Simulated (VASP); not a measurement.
# BiAu2 (Fd-3m) in VASP: further runs

The runs below take BiAu2 through single point, with PBEsol.

Everything below comes from runs of VASP 6.6.1. Logs are shortened: lines on timing, memory, paths and dates and some standing lists are left out, and cuts for length are marked.

## 1. The cell of the first run

The structure is cubic, space group Fd-3m (No. 227). Conventional cell: a = 7.613 Å, b = 7.613 Å, c = 7.613 Å, α = 90.00°, β = 90.00°, γ = 90.00°. Within 4.2 Å of Bi (site symmetry -43m) lie 12 Au at 3.16 Å and 4 Bi at 3.30 Å. Au (site symmetry -3m) has 6 Au at 2.69 Å and 6 Bi at 3.16 Å within 3.5 Å.

## 2. Single point, PBEsol (18.38 Å³/atom)

Input file INCAR:

```
PREC     = Accurate       # precision mode
ENCUT    = 520            # plane-wave cutoff, eV
EDIFF    = 1E-7           # SCF threshold, eV
ISMEAR   = 0              # smearing method
SIGMA    = 0.1            # smearing width, eV
LREAL    = F              # projectors in reciprocal space
LASPH    = T              # aspherical terms in the spheres
NELM     = 60             # most SCF steps
ALGO     = Fast           # electronic algorithm
ISIF     = 2              # what is computed and relaxed
LWAVE    = F              # write WAVECAR
LCHARG   = F              # write CHGCAR
GGA      = PS             # functional
NBANDS   = 46             # bands
```

Input file KPOINTS:

```
Automatic mesh
0
Gamma
  8 8 8
```

Input file POSCAR:

```
BiAu2
1.0
    0.0000000000      3.8065123411      3.8065123411
    3.8065123411      0.0000000000      3.8065123411
    3.8065123411      3.8065123411      0.0000000000
Bi Au
2 4
Direct
    0.5000000000      0.5000000000      0.5000000000
    0.7500000000      0.7500000000      0.7500000000
    0.1250000000      0.1250000000      0.1250000000
    0.6250000000      0.1250000000      0.1250000000
    0.1250000000      0.1250000000      0.6250000000
    0.1250000000      0.6250000000      0.1250000000
```

Potentials or basis: VASP PAW PBE potentials, release 64 (Bi_d, Au).

Started as:

```bash
$ cat potpaw_PBE.64/Bi_d/POTCAR potpaw_PBE.64/Au/POTCAR > POTCAR
$ mpirun -np 1 vasp_std > vasp.out
```

OUTCAR:

```text
PREC = Accurate
   ENCUT = 520
   EDIFF = 1E-7
   ISMEAR = 0
   LREAL = F
   LASPH = T
   NELM = 60
   ISIF = 2
   GGA = PS

 ion  position               nearest neighbor table
   1  0.500  0.500  0.500-   3 3.16   5 3.16   3 3.16   5 3.16   4 3.16   6 3.16   4 3.16   6 3.16
                             6 3.16   3 3.16   5 3.16   4 3.16   2 3.30   2 3.30   2 3.30   2 3.30
   2  0.750  0.750  0.750-   4 3.16   6 3.16   4 3.16   6 3.16   3 3.16   5 3.16   3 3.16   5 3.16
                             3 3.16   5 3.16   4 3.16   6 3.16   1 3.30   1 3.30   1 3.30   1 3.30
   3  0.125  0.125  0.125-   4 2.69   5 2.69   6 2.69   5 2.69   6 2.69   4 2.69   1 3.16   2 3.16
                             1 3.16   2 3.16   1 3.16   2 3.16
   4  0.625  0.125  0.125-   3 2.69   5 2.69   6 2.69   3 2.69   5 2.69   6 2.69   2 3.16   2 3.16
                             1 3.16   1 3.16   2 3.16   1 3.16
   5  0.125  0.125  0.625-   3 2.69   3 2.69   4 2.69   6 2.69   6 2.69   4 2.69   1 3.16   2 3.16
                             1 3.16   2 3.16   1 3.16   2 3.16
   6  0.125  0.625  0.125-   3 2.69   5 2.69   3 2.69   4 2.69   5 2.69   4 2.69   2 3.16   2 3.16
                             1 3.16   1 3.16   1 3.16   2 3.16

  LATTYP: Found a face centered cubic cell.
 ALAT       =     7.6130246822

  Lattice vectors:

 A1 = (   0.0000000000,   3.8065123411,   3.8065123411)
 A2 = (   3.8065123411,   0.0000000000,   3.8065123411)
 A3 = (   3.8065123411,   3.8065123411,   0.0000000000)

Analysis of symmetry for initial positions (statically):
=====================================================================
 Subroutine PRICEL returns:
 Original cell was already a primitive cell.

 Routine SETGRP: Setting up the symmetry group for a
 face centered cubic supercell.

 Subroutine GETGRP returns: Found 48 space group operations
 (whereof 24 operations were pure point group operations)
 out of a pool of 48 trial point group operations.

The static configuration has the point symmetry T_d .
 The point group associated with its full space group is O_h .

Analysis of symmetry for dynamics (positions and initial velocities):
=====================================================================
 Subroutine PRICEL returns:
 Original cell was already a primitive cell.

 Routine SETGRP: Setting up the symmetry group for a
 face centered cubic supercell.

 Subroutine GETGRP returns: Found 48 space group operations
 (whereof 24 operations were pure point group operations)
 out of a pool of 48 trial point group operations.

The dynamic configuration has the point symmetry T_d .
 The point group associated with its full space group is O_h .

 Subroutine INISYM returns: Found 48 space group operations
 (whereof 24 operations are pure point group operations),
 and found     1 'primitive' translations

[... 112 lines left out ...]
   PSTRESS=    0.0 pullay stress
   NELECT =      74.0000    total number of electrons
   NUPDOWN=      -1.0000    fix difference up-down
   EMIN   =  10.00;   EMAX   =-10.00  energy-range for DOS
   EFERMI =   0.00;   METHOD = LEGACY
   ISMEAR =     0;   SIGMA  =   0.10  broadening in eV -4-tet -1-fermi 0-gaus
   EFERMI_NEDOS =   21; number of points for ismear=-14 and -15
   IALGO  =     68    algorithm
   IMIX   =      4    mixing-type and parameters
     AMIX     =   0.40;   BMIX     =  1.00
     AMIX_MAG =   1.60;   BMIX_MAG =  1.00
  volume/ion in A,a.u.               =      18.38       124.07
  Fermi-wavevector in a.u.,A,eV,Ry     =   1.433117  2.708197 27.943957  2.053823
  Thomas-Fermi vector in A             =   2.552670
   LORBIT       =      0    0 simple, 1 ext, 2 COOP (PROOUT), +10 PAW based schemes
   GGA     = PS    functional components
   LHFCALC =     F    Hartree Fock is set to
   AEXX    =    0.0000 exact exchange contribution
   IVDW    =     0    specifies the selected vdW correction
   LEPSILON=     F    determine dielectric tensor
   LRPA    =     F    only Hartree local field effects (RPA)
 non-spin polarized calculation
 RMM-DIIS sequential band-by-band and
 Gauss-broadening in eV      SIGMA  =   0.10
  energy-cutoff  :      520.00
  volume of cell :      110.31
 maximum number of plane-waves:      2996
   NGX = 21   NGY = 21   NGZ = 21

 number of electron      73.9999989 magnetization

 Free energy of the ion-electron system (eV)
  ---------------------------------------------------
  ext. energy  EPLUGINS =         0.00000000
  ---------------------------------------------------
  free energy    TOTEN  =       -23.79657955 eV

  energy without entropy =      -23.78731269  energy(sigma->0) =      -23.79194612

 E-fermi :  11.1690     XC(G=0): -12.6930

 val. band max:       11.1665005696   @ k =  -0.2500   0.1250   0.0000
 cond. band min:      11.1927214668   @ k =   0.5000   0.1250   0.0000
 fundamental gap:      0.0262208972
 Fermi energy:        11.1689719022

 k-point     1 :       0.0000    0.0000    0.0000
  band No.  band energies     occupation
      1     -12.0099      2.00000
      2     -12.0099      2.00000
      3     -12.0099      2.00000
      4     -11.9849      2.00000
      5     -11.9849      2.00000
      6     -11.8705      2.00000
[... 1165 lines left out ...]
     45      17.7144      0.00000
     46      18.8276      0.00000

 [... further k-points ...]

------------------------ aborting loop because EDIFF is reached ----------------------------------------

  FORCE on cell =-STRESS in cart. coord.  units (eV):
  Direction    XX          YY          ZZ          XY          YZ          ZX
  --------------------------------------------------------------------------------------
  -------------------------------------------------------------------------------------
  Total       14.9610800     14.9610800     14.9610800      0.0000000      0.0000000      0.0000000
  in kB      217.3010400    217.3010400    217.3010400      0.0000000      0.0000000      0.0000000
  external PRESSURE =     217.3010400 kB  Pullay stress =       0.0000000 kB

 VOLUME and BASIS-vectors are now :
 -----------------------------------------------------------------------------
  energy-cutoff  :      520.00
  volume of cell :      110.31
      direct lattice vectors                 reciprocal lattice vectors
     0.000000000  3.806512341  3.806512341    -0.131353837  0.131353837  0.131353837
     3.806512341  0.000000000  3.806512341     0.131353837 -0.131353837  0.131353837
     3.806512341  3.806512341  0.000000000     0.131353837  0.131353837 -0.131353837

 POSITION                                       TOTAL-FORCE (eV/Angst)
 -----------------------------------------------------------------------------------
      3.80651      3.80651      3.80651         0.000000     -0.000000      0.000000
      5.70977      5.70977      5.70977        -0.000000     -0.000000     -0.000000
      0.95163      0.95163      0.95163         0.000000      0.000000     -0.000000
      0.95163      2.85488      2.85488         0.000000      0.000000     -0.000000
      2.85488      2.85488      0.95163         0.000000      0.000000     -0.000000
      2.85488      0.95163      2.85488         0.000000      0.000000     -0.000000
 -----------------------------------------------------------------------------------
    total drift:                               -0.000000     -0.000000      0.000000

  FREE ENERGIE OF THE ION-ELECTRON SYSTEM (eV)
  ---------------------------------------------------
  free  energy   TOTEN  =       -23.7965795501 eV

  energy  without entropy=      -23.7873126933  energy(sigma->0) =      -23.79194612
```

stdout:

```text
POSCAR found type information on POSCAR BiAu
 POSCAR found :  2 types and       6 ions
 scaLAPACK will be used
 -----------------------------------------------------------------------------
|                                                                             |
|                                                                             |
|     You enforced a specific xc type in the INCAR file but a different       |
|     I HOPE YOU KNOW WHAT YOU ARE DOING!                                     |
|                                                                             |
 -----------------------------------------------------------------------------

 LDA part: xc-table for (Slater+PW92), standard interpolation
 POSCAR, INCAR and KPOINTS ok, starting setup
 FFT: planning ... GRIDC
 FFT: planning ... GRID_SOFT
 FFT: planning ... GRID
 WAVECAR not read
 entering main loop
```

It took 75 s on 1 thread of Intel Xeon 6975P-C (Granite Rapids), shared host; peak memory 0.31 GiB.

What came out:

```
Free energy            : -23.7966 eV
Pressure               : 21.7 GPa
Band gap on the k mesh : zero (bands 37 and 38 overlap by 2.43 eV)
```

Levels at points of the mesh, in eV from the Fermi level:
```tsv
k point	band 35	band 36	band 37	band 38	band 39	band 40
(0.00, 0.00, 0.00)	-1.55	-1.55	-0.15	0.18	0.18	0.18
(0.50, 0.00, 0.00)	-2.20	-1.55	0.38	0.86	0.86	2.67
(0.50, 0.50, 0.00)	-1.46	-1.46	1.53	1.53	3.59	3.59
```

Caveat: the cell stands under pressure; the PAW data sets were made with another functional, which shifts forces and pressure a little; spin-orbit coupling is left out, which moves the levels of the heavy elements.

## 3. Single point, PBEsol (19.01 Å³/atom)

This run uses another cell than the first one, of 19.01 Å³/atom.

Edit INCAR of step 2 so:

```diff
@@ -2,3 +2,3 @@
 ENCUT    = 520            # plane-wave cutoff, eV
-EDIFF    = 1E-7           # SCF threshold, eV
+EDIFF    = 1E-6           # SCF threshold, eV
 ISMEAR   = 0              # smearing method
```

KPOINTS is that of step 2.

Edit POSCAR of step 2 so:

```diff
@@ -2,5 +2,5 @@
 1.0
-    0.0000000000      3.8065123411      3.8065123411
-    3.8065123411      0.0000000000      3.8065123411
-    3.8065123411      3.8065123411      0.0000000000
+    0.0000000000      3.8492857229      3.8492857229
+    3.8492857229      0.0000000000      3.8492857229
+    3.8492857229      3.8492857229      0.0000000000
 Bi Au
```

Potentials or basis: VASP PAW PBE potentials, release 64 (Bi_d, Au).

Started as:

```bash
$ cat potpaw_PBE.64/Bi_d/POTCAR potpaw_PBE.64/Au/POTCAR > POTCAR
$ mpirun -np 1 vasp_std > vasp.out
```

Wall time 67 s (1 thread of Intel Xeon 6975P-C (Granite Rapids), shared host); peak memory 0.3 GiB.

Results (log left out):

- Free energy: -24.2232 eV
- Pressure: 14.6 GPa
- Band gap on the k mesh: zero (bands 37 and 38 overlap by 2.34 eV)

Levels at points of the mesh, in eV from the Fermi level:
```csv
k point,band 35,band 36,band 37,band 38,band 39,band 40
"(0.00, 0.00, 0.00)",-1.56,-1.56,-0.07,0.15,0.15,0.15
"(0.50, 0.00, 0.00)",-2.12,-1.56,0.37,0.81,0.81,2.56
"(0.50, 0.50, 0.00)",-1.44,-1.44,1.47,1.47,3.45,3.45
```

Caveat: the cell stands under pressure; the PAW data sets were made with another functional, which shifts forces and pressure a little; spin-orbit coupling is left out, which moves the levels of the heavy elements.

(Part 1 of 2 ends here.)

The gap in the log of VASP goes by the Fermi energy; the results here count the filled bands.